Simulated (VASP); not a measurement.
# LiRh (P-6m2) in VASP: notebook

Runs on LiRh. Level: PBEsol. Tasks: relaxation of cell and atoms, single point.

All numbers are computed with VASP 6.6.1; they aren't measurements. Logs are shortened: lines on timing, memory, paths and dates and some standing lists are left out, and cuts for length are marked.

## 1. The crystal as given

The structure is hexagonal, space group P-6m2 (No. 187). Conventional cell: a = 2.651 Å, b = 2.651 Å, c = 4.367 Å, α = 90.00°, β = 90.00°, γ = 120.00°. Around Li (site symmetry -6m2) lie 6 Li at 2.65 Å and 6 Rh at 2.67 Å. Rh (site symmetry -6m2) has 6 Rh at 2.65 Å and 6 Li at 2.67 Å as nearest neighbours.

The cell comes from a database or a generator and needn't be the stable form of this composition.

## 2. Relaxation of cell and atoms, PBEsol, target pressure -3 GPa, at which the enthalpy is minimised

Contents of INCAR:

```
SYSTEM = LiRh
ALGO = Normal
EDIFF = 1E-7
EDIFFG = -0.008
ENCUT = 600
GGA = PS
IBRION = 2
ISIF = 3
ISMEAR = 0
LASPH = .TRUE.
LCHARG = .FALSE.
LREAL = .FALSE.
LWAVE = .FALSE.
NELM = 100
NSW = 70
PREC = Accurate
PSTRESS = -30.0
SIGMA = 0.1
```

Contents of KPOINTS:

```
k-points
0
G
  18 18 10
  0 0 0
```

Contents of POSCAR:

```
LiRh
1.0
    2.6505526365      0.0000000000      0.0000000000
   -1.3252763182      2.2954459173      0.0000000000
    0.0000000000      0.0000000000      4.3670129611
Li Rh
1 1
Direct
    0.0000000000      0.0000000000      0.5000000000
    0.6666666667      0.3333333333      0.0000000000
```

Potentials or basis: VASP PAW PBE potentials, release 64 (Li_sv, Rh_pv).

Command:

```
$ cat potpaw_PBE.64/Li_sv/POTCAR potpaw_PBE.64/Rh_pv/POTCAR > POTCAR
$ mpirun -np 1 vasp_std > vasp.out
```

OUTCAR:

```text
SYSTEM = LiRh
   EDIFF = 1E-7
   EDIFFG = -0.008
   ENCUT = 600
   GGA = PS
   IBRION = 2
   ISIF = 3
   ISMEAR = 0
   LASPH = .TRUE.
   LREAL = .FALSE.
   NELM = 100
   NSW = 70
   PREC = Accurate
   PSTRESS = -30.0

 ion  position               nearest neighbor table
   1  0.000  0.000  0.500-   2 2.67   2 2.67   2 2.67   2 2.67   2 2.67   2 2.67
   2  0.667  0.333  0.000-   1 2.67   1 2.67   1 2.67   1 2.67   1 2.67   1 2.67

  LATTYP: Found a hexagonal cell.
 ALAT       =     2.6505526365
 C/A-ratio  =     1.6475858283

  Lattice vectors:

 A1 = (   2.6505526365,   0.0000000000,   0.0000000000)
 A2 = (  -1.3252763182,   2.2954459173,   0.0000000000)
 A3 = (   0.0000000000,   0.0000000000,   4.3670129611)

Analysis of symmetry for initial positions (statically):
=====================================================================
 Subroutine PRICEL returns:
 Original cell was already a primitive cell.

 Routine SETGRP: Setting up the symmetry group for a
 hexagonal supercell.

 Subroutine GETGRP returns: Found 12 space group operations
 (whereof 12 operations were pure point group operations)
 out of a pool of 24 trial point group operations.

The static configuration has the point symmetry D_3h.

Analysis of symmetry for dynamics (positions and initial velocities):
=====================================================================
 Subroutine PRICEL returns:
 Original cell was already a primitive cell.

 Routine SETGRP: Setting up the symmetry group for a
 hexagonal supercell.

 Subroutine GETGRP returns: Found 12 space group operations
 (whereof 12 operations were pure point group operations)
 out of a pool of 24 trial point group operations.

The dynamic configuration has the point symmetry D_3h.

 Subroutine INISYM returns: Found 12 space group operations
 (whereof 12 operations are pure point group operations),
 and found     1 'primitive' translations

----------------------------------------------------------------------------------------

                                     Primitive cell

  volume of cell :      26.5698

  direct lattice vectors                    reciprocal lattice vectors
     2.650552637  0.000000000  0.000000000     0.377279812  0.217822601  0.000000000
    -1.325276318  2.295445917  0.000000000     0.000000000  0.435645202  0.000000000
     0.000000000  0.000000000  4.367012961     0.000000000  0.000000000  0.228989474
[... 98 lines left out ...]
   EFERMI =   0.00;   METHOD = LEGACY
   ISMEAR =     0;   SIGMA  =   0.10  broadening in eV -4-tet -1-fermi 0-gaus
   EFERMI_NEDOS =   21; number of points for ismear=-14 and -15
   IALGO  =     38    algorithm
   IMIX   =      4    mixing-type and parameters
     AMIX     =   0.40;   BMIX     =  1.00
     AMIX_MAG =   1.60;   BMIX_MAG =  1.00
  volume/ion in A,a.u.               =      13.28        89.65
  Fermi-wavevector in a.u.,A,eV,Ry     =   1.437815  2.717076 28.127487  2.067312
  Thomas-Fermi vector in A             =   2.556851
   LORBIT       =      0    0 simple, 1 ext, 2 COOP (PROOUT), +10 PAW based schemes
   GGA     = PS    functional components
   LHFCALC =     F    Hartree Fock is set to
   AEXX    =    0.0000 exact exchange contribution
   IVDW    =     0    specifies the selected vdW correction
   LEPSILON=     F    determine dielectric tensor
   LRPA    =     F    only Hartree local field effects (RPA)
 conjugate gradient relaxation of ions
 non-spin polarized calculation
 Gauss-broadening in eV      SIGMA  =   0.10
  energy-cutoff  :      600.00
  volume of cell :       26.57
 maximum number of plane-waves:       902
 NGX is ok and might be reduce to    24
   NGX = 11   NGY = 11   NGZ = 17

--------------------------------------- Ionic step        1  -------------------------------------------

 number of electron      17.9999997 magnetization

 Free energy of the ion-electron system (eV)
  ---------------------------------------------------
  ext. energy  EPLUGINS =         0.00000000
  ---------------------------------------------------
  free energy    TOTEN  =       -10.37362503 eV

  energy without entropy =      -10.36726950  energy(sigma->0) =      -10.37044727

------------------------ aborting loop because EDIFF is reached ----------------------------------------

  FORCE on cell =-STRESS in cart. coord.  units (eV):
  Direction    XX          YY          ZZ          XY          YZ          ZX
  --------------------------------------------------------------------------------------
  -------------------------------------------------------------------------------------
  Total       -0.7088501     -0.7088501     -0.3630747     -0.0000000      0.0000000      0.0000000
  in kB      -42.7441832    -42.7441832    -21.8936734     -0.0000000      0.0000000      0.0000000
  external PRESSURE =      -5.7940133 kB  Pullay stress =     -30.0000000 kB
[... 139 lines left out ...]
--------------------------------------- Ionic step        5  -------------------------------------------

 number of electron      17.9999999 magnetization

 Free energy of the ion-electron system (eV)
  ---------------------------------------------------
  ext. energy  EPLUGINS =         0.00000000
  ---------------------------------------------------
  free energy    TOTEN  =       -10.37583050 eV

  energy without entropy =      -10.36959108  energy(sigma->0) =      -10.37271079

 E-fermi :   6.4879     XC(G=0): -11.3755

 val. band max:        6.4840437997   @ k =   0.1111   0.1111   0.1000
 cond. band min:       6.4884189474   @ k =   0.1111   0.1111   0.0000
 fundamental gap:      0.0043751478
 Fermi energy:         6.4878927554

 k-point     1 :       0.0000    0.0000    0.0000
  band No.  band energies     occupation
      1     -39.1855      2.00000
      2     -39.1694      2.00000
      3     -39.1694      2.00000
      4     -38.1202      2.00000
      5       0.4855      2.00000
      6       2.8465      2.00000
      7       4.3728      2.00000
      8       4.3728      2.00000
      9       6.7891      0.00002
     10       6.7891      0.00002
     11       7.0696      0.00000
     12      13.8001      0.00000
     13      24.1306      0.00000
[... 354 lines left out ...]
  band No.  band energies     occupation
      1     -39.8009      2.00000
      2     -39.3756      2.00000
      3     -39.0881      2.00000
      4     -38.0526      2.00000
      5       1.9999      2.00000
      6       3.0737      2.00000
      7       4.5448      2.00000
      8       5.7181      2.00000
      9       6.2826      1.99630
     10       9.0498      0.00000
     11      11.9751      0.00000
     12      14.6251      0.00000
     13      15.8962      0.00000

 [... further k-points ...]
[... 5 lines left out ...]
  --------------------------------------------------------------------------------------
  -------------------------------------------------------------------------------------
  Total       -0.4890161     -0.4890161     -0.4899656     -0.0000000     -0.0000000      0.0000000
  in kB      -29.5499993    -29.5499993    -29.6073758     -0.0000000     -0.0000000      0.0000000
  external PRESSURE =       0.4308752 kB  Pullay stress =     -30.0000000 kB
[... 21 lines left out ...]
  energy  without entropy=      -10.3695910790  energy(sigma->0) =      -10.37271079

  enthalpy is  TOTEN    =       -10.8722935754 eV   P V=       -0.4964630715

 reached required accuracy - stopping structural energy minimisation
```

Run time: 2 min. Hardware: 1 thread of Intel Xeon 6975P-C (Granite Rapids), shared host; peak memory 0.24 GiB.

What came out:

| Item | Value |
| --- | --- |
| Free energy | -10.3758 eV |
| Relaxed volume | 13.26 Å³/atom |
| Relaxed cell | a = 2.641 Å, b = 2.641 Å, c = 4.390 Å, α = 90.00°, β = 90.00°, γ = 120.00° |
| Space group after relaxing (to 0.05 Å) | P-6m2 (No. 187) |
| Energy change on relaxing (the enthalpy is what falls) | -1.1 meV/atom |
| Ionic steps | 5 |
| Pressure after relaxing | -3.0 GPa |
| Band gap on the k mesh | none (metal or under the smearing width) |

The path:
| step | energy change (eV) | largest force (eV/Å) | pressure (GPa) | volume (Å³) |
| --- | --- | --- | --- | --- |
| 1 | 0.0000 | 0.0000 | -3.58 | 26.57 |
| 2 | -0.0044 | 0.0000 | -2.40 | 26.38 |
| 3 | -0.0036 | 0.0000 | -2.68 | 26.43 |
| 4 | -0.0024 | 0.0000 | -2.92 | 26.51 |
| 5 | -0.0022 | 0.0000 | -2.96 | 26.51 |

Final structure:
```
CELL_PARAMETERS angstrom
2.64088 0.00000 0.00000
-1.32044 2.28707 0.00000
0.00000 0.00000 4.38982
ATOMIC_POSITIONS crystal
Li 0.00000 0.00000 0.50000
Rh 0.66667 0.33333 0.00000
```

Caveat: the cutoff is under 1.25 times the usual one of these potentials, so pressure, stress and relaxed cells hold a basis-set (Pulay) error; the cell is relaxed towards a set pressure, so the enthalpy falls and the energy may rise; the PAW data sets were made with another functional, which shifts forces and pressure a little.

## 3. Single point, PBEsol

This run uses another cell than the first one, of 12.59 Å³/atom, 0.948 times its volume.

Contents of INCAR:

```
SYSTEM = LiRh
  PREC = Accurate
  ENCUT = 520
  EDIFF = 1E-6
  ISMEAR = 0
  SIGMA = 0.1
  LREAL = .False.
  LASPH = .True.
  NELM = 100
  ALGO = Normal
  ISIF = 2
  LWAVE = .False.
  LCHARG = .False.
  GGA = PS
  NBANDS = 16
```

Contents of KPOINTS:

```
Automatic mesh
0
Gamma
  18 18 10
  0 0 0
```

Contents of POSCAR:

```
LiRh
1.0
    2.6109850871      0.0000000000      0.0000000000
   -1.3054925436      2.2611794144      0.0000000000
    0.0000000000      0.0000000000      4.2665635794
Li Rh
1 1
Direct
    0.0000000000      0.0000000000      0.5000000000
    0.6666666667      0.3333333333      0.0000000000
```

Potentials or basis: VASP PAW PBE potentials, release 64 (Li_sv, Rh_pv).

Command:

```
$ cat potpaw_PBE.64/Li_sv/POTCAR potpaw_PBE.64/Rh_pv/POTCAR > POTCAR
$ mpirun -np 1 vasp_std > vasp.out
```

Run time: 40 s. Hardware: 1 thread of Intel Xeon 6975P-C (Granite Rapids), shared host; peak memory 0.2 GiB.

It converged, with:

| Quantity | Value |
| --- | --- |
| Free energy | -10.3734 eV |
| Band gap on the k mesh | none (metal or under the smearing width) |

Levels at points of the mesh, in eV from the Fermi level:
```tsv
k point	band 5	band 6	band 7	band 8	band 9	band 10	band 11	band 12	band 13	band 14
(0.00, 0.00, 0.00)	-6.17	-3.79	-2.22	-2.22	0.32	0.32	0.72	7.99	17.72	18.88
(0.50, 0.00, 0.00)	-5.16	-3.80	-2.09	-0.44	1.59	1.68	5.15	8.26	10.58	12.85
(0.00, 0.00, 0.50)	-5.94	-2.57	-2.21	-2.21	-2.03	0.29	0.29	12.39	15.39	17.80
(0.50, 0.00, 0.50)	-5.13	-3.96	-0.73	-0.53	1.68	1.82	2.45	8.77	8.94	15.02
```

Caveat: the cutoff is under 1.25 times the usual one of these potentials, so pressure, stress and relaxed cells hold a basis-set (Pulay) error; the PAW data sets were made with another functional, which shifts forces and pressure a little.

(Continued in part 2 of 2.)
